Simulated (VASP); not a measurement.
# CaMg (P-6m2) in VASP: notebook, part 2 of 2

VASP 6.6.1.

## 3. Single point, PBEsol

Input file INCAR:

```
PREC = Accurate
ENCUT = 520
EDIFF = 1E-6
ISMEAR = -1
SIGMA = 0.08
LREAL = False
LASPH = True
NELM = 80
ALGO = Normal
ISIF = 2
LWAVE = False
LCHARG = False
GGA = PS
NBANDS = 13
```

Input file KPOINTS:

```
Automatic mesh
0
Gamma
  12 12 6
```

Input file POSCAR:

```
CaMg
1.0
    3.6455646021      0.0000000000      0.0000000000
   -1.8227823011      3.1571515566      0.0000000000
    0.0000000000      0.0000000000      5.5279998454
Ca Mg
1 1
Direct
    0.0000000000      0.0000000000      0.5000000000
    0.6666666667      0.3333333333      0.0000000000
```

Potentials or basis: VASP PAW PBE potentials, release 64 (Ca_sv, Mg).

Run with:

```
> cat potpaw_PBE.64/Ca_sv/POTCAR potpaw_PBE.64/Mg/POTCAR > POTCAR
> mpirun -np 1 vasp_std > vasp.out
```

OUTCAR:

```text
PREC = Accurate
   ENCUT = 520
   EDIFF = 1E-6
   ISMEAR = -1
   LREAL = False
   LASPH = True
   NELM = 80
   ISIF = 2
   GGA = PS

 ion  position               nearest neighbor table
   1  0.000  0.000  0.500-
   2  0.667  0.333  0.000-

  LATTYP: Found a hexagonal cell.
 ALAT       =     3.6455646021
 C/A-ratio  =     1.5163631560

  Lattice vectors:

 A1 = (   3.6455646021,   0.0000000000,   0.0000000000)
 A2 = (  -1.8227823011,   3.1571515566,   0.0000000000)
 A3 = (   0.0000000000,   0.0000000000,   5.5279998454)

Analysis of symmetry for initial positions (statically):
=====================================================================
 Subroutine PRICEL returns:
 Original cell was already a primitive cell.

 Routine SETGRP: Setting up the symmetry group for a
 hexagonal supercell.

 Subroutine GETGRP returns: Found 12 space group operations
 (whereof 12 operations were pure point group operations)
 out of a pool of 24 trial point group operations.

The static configuration has the point symmetry D_3h.

Analysis of symmetry for dynamics (positions and initial velocities):
=====================================================================
 Subroutine PRICEL returns:
 Original cell was already a primitive cell.

 Routine SETGRP: Setting up the symmetry group for a
 hexagonal supercell.

 Subroutine GETGRP returns: Found 12 space group operations
 (whereof 12 operations were pure point group operations)
 out of a pool of 24 trial point group operations.

The dynamic configuration has the point symmetry D_3h.

 Subroutine INISYM returns: Found 12 space group operations
 (whereof 12 operations are pure point group operations),
 and found     1 'primitive' translations

----------------------------------------------------------------------------------------

                                     Primitive cell

[... 111 lines left out ...]
  volume/ion in A,a.u.               =      31.81       214.68
  Fermi-wavevector in a.u.,A,eV,Ry     =   0.938842  1.774154 11.992505  0.881424
  Thomas-Fermi vector in A             =   2.066094
   LORBIT       =      0    0 simple, 1 ext, 2 COOP (PROOUT), +10 PAW based schemes
   GGA     = PS    functional components
   LHFCALC =     F    Hartree Fock is set to
   AEXX    =    0.0000 exact exchange contribution
   IVDW    =     0    specifies the selected vdW correction
   LEPSILON=     F    determine dielectric tensor
   LRPA    =     F    only Hartree local field effects (RPA)
 non-spin polarized calculation
  energy-cutoff  :      520.00
  volume of cell :       63.63
 maximum number of plane-waves:      1744
 NGX is ok and might be reduce to    28
   NGX = 13   NGY = 13   NGZ = 21

 number of electron      11.9999998 magnetization

 Free energy of the ion-electron system (eV)
  ---------------------------------------------------
  ext. energy  EPLUGINS =         0.00000000
  ---------------------------------------------------
  free energy    TOTEN  =        -3.76360567 eV

  energy without entropy =       -3.73199635  energy(sigma->0) =       -3.74780101

 E-fermi :   2.1524     XC(G=0):  -8.1669

 val. band max:        2.1496491209   @ k =   0.2500   0.0000   0.0000
 cond. band min:       2.1725858700   @ k =   0.1667   0.0833   0.0000
 fundamental gap:      0.0229367491
 Fermi energy:         2.1523763250

 k-point     1 :       0.0000    0.0000    0.0000
  band No.  band energies     occupation
      1     -39.2805      2.00000
      2     -20.3712      2.00000
      3     -20.2651      2.00000
      4     -20.2651      2.00000
      5      -3.0772      2.00000
      6       1.4114      1.99981
      7       1.8763      1.93855
      8       4.8191      0.00000
      9       4.8191      0.00000
     10       6.1146      0.00000
     11       6.1146      0.00000
     12       6.9640      0.00000
     13      11.2368      0.00000
[... 354 lines left out ...]
  band No.  band energies     occupation
      1     -39.2625      2.00000
      2     -20.4341      2.00000
      3     -20.3459      2.00000
      4     -20.3045      2.00000
      5      -1.2401      2.00000
      6       1.7026      1.99279
      7       2.8214      0.00047
      8       3.1870      0.00000
      9       5.4296      0.00000
     10       5.5583      0.00000
     11       5.9390      0.00000
     12       6.1860      0.00000
     13       8.0897      0.00000

 [... further k-points ...]
[... 5 lines left out ...]
  --------------------------------------------------------------------------------------
  -------------------------------------------------------------------------------------
  Total        0.0029162      0.0029162      0.0098946     -0.0000000     -0.0000000      0.0000000
  in kB        0.0734338      0.0734338      0.2491608     -0.0000000     -0.0000000      0.0000000
  external PRESSURE =       0.1320095 kB  Pullay stress =       0.0000000 kB

 VOLUME and BASIS-vectors are now :
 -----------------------------------------------------------------------------
  energy-cutoff  :      520.00
  volume of cell :       63.63
      direct lattice vectors                 reciprocal lattice vectors
     3.645564602  0.000000000  0.000000000     0.274305933  0.158370604  0.000000000
    -1.822782301  3.157151557  0.000000000     0.000000000  0.316741209  0.000000000
     0.000000000  0.000000000  5.527999845     0.000000000  0.000000000  0.180897255

 POSITION                                       TOTAL-FORCE (eV/Angst)
 -----------------------------------------------------------------------------------
      0.00000      0.00000      2.76400         0.000000     -0.000000      0.000000
      1.82278      1.05238      0.00000        -0.000000      0.000000      0.000000
 -----------------------------------------------------------------------------------
    total drift:                                0.000000     -0.000000      0.000000

  FREE ENERGIE OF THE ION-ELECTRON SYSTEM (eV)
  ---------------------------------------------------
  free  energy   TOTEN  =        -3.7636056678 eV

  energy  without entropy=       -3.7319963462  energy(sigma->0) =       -3.74780101
```

OSZICAR:

```text
N       E                     dE             d eps       ncg     rms          rms(c)
DAV:   1     0.769553559798E+02    0.76955E+02   -0.56677E+03  1976   0.783E+02
DAV:   2     0.800675820001E-01   -0.76875E+02   -0.75817E+02  2276   0.213E+02
DAV:   3    -0.382978805092E+01   -0.39099E+01   -0.38734E+01  3690   0.377E+01
DAV:   4    -0.390672695882E+01   -0.76939E-01   -0.76878E-01  2370   0.511E+00
DAV:   5    -0.390928215974E+01   -0.25552E-02   -0.25549E-02  2978   0.645E-01    0.233E+00
DAV:   6    -0.377449025174E+01    0.13479E+00   -0.33679E-01  2404   0.236E+00    0.152E+00
DAV:   7    -0.376615983841E+01    0.83304E-02   -0.30288E-02  2606   0.107E+00    0.756E-01
DAV:   8    -0.376362797604E+01    0.25319E-02   -0.59651E-03  2247   0.806E-01    0.406E-02
DAV:   9    -0.376360239264E+01    0.25583E-04   -0.43653E-04  3178   0.118E-01    0.342E-02
DAV:  10    -0.376360826323E+01   -0.58706E-05   -0.31635E-05  2317   0.584E-02    0.114E-02
DAV:  11    -0.376360563947E+01    0.26238E-05   -0.41512E-06  2379   0.218E-02    0.437E-03
DAV:  12    -0.376360566776E+01   -0.28288E-07   -0.69861E-08  1338   0.210E-03
   1 F= -.37636057E+01 E0= -.37478010E+01  d E =-.316093E-01
```

Run time: 25 s. Hardware: 1 thread of Intel Xeon 8481C, shared host; peak memory 0.22 GiB.

What came out:

```yaml
Free_energy: -3.7636 eV
Pressure: 0.0 GPa
Band_gap_on_the_k_mesh: zero (bands 6 and 7 overlap by 0.74 eV)
```

Caveat: the PAW data sets were made with another functional, which shifts forces and pressure a little.

The gap in the log of VASP goes by the Fermi energy; the results here count the filled bands.